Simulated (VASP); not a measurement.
# B4C (Pm-3m) in VASP: notebook, part 3 of 3

VASP 6.6.1.

## (4) Relaxation of cell and atoms, PBE

This run uses another cell than the first one, of 7.05 Å³/atom.

INCAR reads:

```
PREC = Accurate
ENCUT = 600
EDIFF = 1E-7
ISMEAR = 0
SIGMA = 0.1
LREAL = F
LASPH = T
NELM = 120
ALGO = Normal
ISIF = 3
LWAVE = F
LCHARG = F
GGA = PE
IBRION = 2
NSW = 100
EDIFFG = -0.01
GGA_COMPAT = F
NELMIN = 4
```

KPOINTS reads:

```
regular mesh
0
Gamma
  12 12 12
```

POSCAR reads:

```
B4C
1.0
    3.2791362363      0.0000000000      0.0000000000
    0.0000000000      3.2791362363      0.0000000000
    0.0000000000      0.0000000000      3.2791362363
B C
4 1
Direct
    0.0000000000      0.5000000000      0.5000000000
    0.5000000000      0.5000000000      0.0000000000
    0.5000000000      0.0000000000      0.5000000000
    0.0000000000      0.0000000000      0.0000000000
    0.5000000000      0.5000000000      0.5000000000
```

Potentials or basis: VASP PAW PBE potentials, release 64 (B, C).

Run with:

```sh
$ cat potpaw_PBE.64/B/POTCAR potpaw_PBE.64/C/POTCAR > POTCAR
$ mpirun -np 1 vasp_std > vasp.out
```

OUTCAR:

```text
PREC = Accurate
   ENCUT = 600
   EDIFF = 1E-7
   ISMEAR = 0
   LREAL = F
   LASPH = T
   NELM = 120
   ISIF = 3
   GGA = PE
   IBRION = 2
   NSW = 100
   EDIFFG = -0.01
   NELMIN = 4

 ion  position               nearest neighbor table
   1  0.000  0.500  0.500-   5 1.64   5 1.64
   2  0.500  0.500  0.000-   5 1.64   5 1.64
   3  0.500  0.000  0.500-   5 1.64   5 1.64
   4  0.000  0.000  0.000-
   5  0.500  0.500  0.500-   1 1.64   2 1.64   3 1.64   2 1.64   3 1.64   1 1.64

  LATTYP: Found a simple cubic cell.
 ALAT       =     3.2791362363

  Lattice vectors:

 A1 = (   3.2791362363,   0.0000000000,   0.0000000000)
 A2 = (   0.0000000000,   3.2791362363,   0.0000000000)
 A3 = (   0.0000000000,   0.0000000000,   3.2791362363)

Analysis of symmetry for initial positions (statically):
=====================================================================
 Subroutine PRICEL returns:
 Original cell was already a primitive cell.

 Routine SETGRP: Setting up the symmetry group for a
 simple cubic supercell.

[... 193 lines left out ...]
     11      11.9035      0.00000
     12      11.9035      0.00000
[... 331 lines left out ...]
 k-point    24 :       0.4167    0.3333    0.0000
  band No.  band energies     occupation
      1      -8.9023      2.00000
      2      -4.3122      2.00000
      3      -3.1973      2.00000
      4       0.1349      2.00000
      5       0.5801      2.00000
      6       6.1883      2.00000
      7       7.3506      2.00000
      8       7.3737      2.00000
      9       8.5240      0.00000
     10       8.9464      0.00000
     11      11.7012      0.00000
     12      11.7763      0.00000

 [... further k-points ...]

------------------------ aborting loop because EDIFF is reached ----------------------------------------

  FORCE on cell =-STRESS in cart. coord.  units (eV):
  Direction    XX          YY          ZZ          XY          YZ          ZX
  --------------------------------------------------------------------------------------
  -------------------------------------------------------------------------------------
  Total        0.0052807      0.0052807      0.0052807      0.0000000     -0.0000000      0.0000000
  in kB        0.2399531      0.2399531      0.2399531      0.0000000     -0.0000000      0.0000000
  external PRESSURE =       0.2399531 kB  Pullay stress =       0.0000000 kB

 VOLUME and BASIS-vectors are now :
 -----------------------------------------------------------------------------
  energy-cutoff  :      600.00
  volume of cell :       35.26
      direct lattice vectors                 reciprocal lattice vectors
     3.279136236  0.000000000  0.000000000     0.304958357  0.000000000  0.000000000
     0.000000000  3.279136236  0.000000000     0.000000000  0.304958357  0.000000000
     0.000000000  0.000000000  3.279136236     0.000000000  0.000000000  0.304958357

 POSITION                                       TOTAL-FORCE (eV/Angst)
 -----------------------------------------------------------------------------------
      0.00000      1.63957      1.63957         0.000000      0.000000      0.000000
      1.63957      1.63957      0.00000         0.000000      0.000000      0.000000
      1.63957      0.00000      1.63957         0.000000      0.000000      0.000000
      0.00000      0.00000      0.00000         0.000000      0.000000      0.000000
      1.63957      1.63957      1.63957         0.000000      0.000000      0.000000
 -----------------------------------------------------------------------------------
    total drift:                                0.000000      0.000000      0.000000

  FREE ENERGIE OF THE ION-ELECTRON SYSTEM (eV)
  ---------------------------------------------------
  free  energy   TOTEN  =       -25.9012505104 eV

  energy  without entropy=      -25.8901019969  energy(sigma->0) =      -25.89567625

 reached required accuracy - stopping structural energy minimisation
```

Wall time 32 s (1 thread of Intel Xeon 8481C, shared host); peak memory 0.18 GiB.

Results:

| Quantity | Value |
| --- | --- |
| Free energy | -25.9013 eV |
| Pressure after relaxing | 0.0 GPa |
| Band gap on the k mesh | zero (bands 8 and 9 overlap by 2.02 eV) |

Final structure:
```xyz
5
Lattice="3.2791 0.0000 0.0000 0.0000 3.2791 0.0000 0.0000 0.0000 3.2791" Properties=species:S:1:pos:R:3 pbc="T T T"
B     0.0000    1.6396    1.6396
B     1.6396    1.6396    0.0000
B     1.6396    0.0000    1.6396
B     0.0000    0.0000    0.0000
C     1.6396    1.6396    1.6396
```

Levels at points of the mesh, in eV from the Fermi level:
| k point | band 6 | band 7 | band 8 | band 9 | band 10 | band 11 |
| --- | --- | --- | --- | --- | --- | --- |
| (0.00, 0.00, 0.00) | -2.33 | -2.33 | 0.44 | 0.44 | 0.44 | 3.86 |
| (0.50, 0.00, 0.00) | -2.85 | -2.10 | -2.10 | -0.58 | 0.37 | 3.79 |
| (0.50, 0.50, 0.00) | -0.44 | -0.44 | -0.40 | 0.30 | 0.30 | 1.73 |
| (0.50, 0.50, 0.50) | -7.25 | -7.25 | -4.78 | 5.81 | 5.81 | 7.99 |

Caveat: the relaxation stopped at its first step, so nothing moved.

## (5) Single point, PBE

INCAR reads:

```
SYSTEM = B4C
ALGO = Normal ; EDIFF = 1E-6
ENCUT = 600 ; GGA = PE
GGA_COMPAT = .False. ; ISIF = 2
ISMEAR = 0 ; LASPH = .True.
LCHARG = .False. ; LREAL = .False.
LWAVE = .False. ; NBANDS = 16
NELM = 120 ; PREC = Accurate
SIGMA = 0.1
```

KPOINTS reads:

```
k-points
0
Gamma
  6 6 6
  0 0 0
```

Edit POSCAR of step 4 so:

```diff
@@ -2,5 +2,5 @@
 1.0
-    3.2791362363      0.0000000000      0.0000000000
-    0.0000000000      3.2791362363      0.0000000000
-    0.0000000000      0.0000000000      3.2791362363
+    3.3899125700      0.0000000000      0.0000000000
+    0.0000000000      3.3899125700      0.0000000000
+    0.0000000000      0.0000000000      3.3899125700
 B C
```

Run with:

```sh
$ cat potpaw_PBE.64/B/POTCAR potpaw_PBE.64/C/POTCAR > POTCAR
$ mpirun -np 1 vasp_std > vasp.out
```

Wall time 9.3 s (1 thread of Intel Xeon 8481C, shared host); peak memory 0.15 GiB.

It converged, with:

* Free energy: -25.6427 eV
* Pressure: -15.0 GPa
* Band gap on the k mesh: zero (bands 8 and 9 overlap by 1.57 eV)

Levels at points of the mesh, in eV from the Fermi level:
```tsv
k point	band 5	band 6	band 7	band 8	band 9	band 10	band 11	band 12
(0.00, 0.00, 0.00)	-6.22	-2.39	-2.39	0.51	0.51	0.51	3.73	3.73
(0.50, 0.00, 0.00)	-3.64	-2.90	-1.72	-1.72	-0.95	0.62	3.64	3.64
(0.50, 0.50, 0.00)	-6.90	-0.71	-0.31	-0.31	0.53	0.53	1.76	2.47
(0.50, 0.50, 0.50)	-6.47	-6.47	-6.47	-4.67	5.50	5.50	7.33	7.33
```

Caveat: the cell stands under tension.

## (6) Overview

```csv
task,spin,cell,k mesh,gap on the mesh (eV),pressure (GPa)
single point,collinear,"a = 3.390 Å, 5 atoms",6 × 6 × 6,none,-15.0
relaxation of cell and atoms,off,"relaxed from a = 3.390 Å, 5 atoms",6 × 6 × 6,none,0.1
relaxation of cell and atoms,off,"relaxed from a = 3.279 Å, 5 atoms",12 × 12 × 12,none,0.0
single point,off,"a = 3.390 Å, 5 atoms",6 × 6 × 6,none,-15.0
```

Alike in all rows: level PBE; potentials or basis VASP PAW PBE potentials, release 64 (B, C); cutoff (eV) 600; smearing gaussian 0.1 eV.

Caveats: the cell stands under tension (at least some runs); the relaxation stopped at its first step, so nothing moved (at least some runs).

Total energies depend on the potentials used, so only differences within one code and one set of settings carry meaning.
